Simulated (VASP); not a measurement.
**HfOs: single point with r2SCAN**

The system is HfOs.

```
Os Hf
1.0
     3.23900    0.00000    0.00000
     0.00000    3.23900    0.00000
     0.00000    0.00000    3.23900
Os Hf
1 1
Cartesian
  1.6195 1.6195 1.6195
  0.0000 0.0000 0.0000
```

* Program: VASP 6.6.1
* Task: single point
* Functional: r2SCAN
* Potentials or basis: VASP PAW PBE potentials, release 64 (Os, Hf_pv)
* Cutoff: 520 eV
* k mesh: 8 × 8 × 8
* Occupations: fermi-dirac, width 0.05 eV
* Spin: no spin polarisation
* Further INCAR settings: ALGO = Normal; EDIFF = 1e-07; NBANDS = 16

* Pressure: 0.0 GPa
* Band gap on the k mesh: none (metal or under the smearing width)

Levels at points of the mesh, in eV from the Fermi level:
```
           k point  band 5  band 6  band 7  band 8  band 9  band 10  band 11  band 12  band 13  band 14
(0.00, 0.00, 0.00)   -5.58   -5.58   -1.82   -1.82   -1.82     2.72     2.72     6.23     6.23     6.23
(0.50, 0.00, 0.00)   -4.75   -3.76   -2.10   -2.10   -0.93    -0.90     1.13     1.41     1.41     4.32
(0.50, 0.50, 0.00)   -5.95   -3.66   -3.66    0.60    0.60     0.61     0.77     3.42     6.37     6.52
(0.50, 0.50, 0.50)   -3.61   -3.61   -2.24   -2.24   -2.24     0.72     0.72     4.44     6.60     6.60
```

It took 40 s on 1 thread of Intel(R) Xeon(R) Platinum 8488C (Sapphire Rapids), with other jobs on the host, peak memory 0.15 GiB.

Caveat: the PAW data sets were made with another functional, which shifts forces and pressure a little. The run has no spin-orbit coupling, so splittings on Hf, Os are missing.
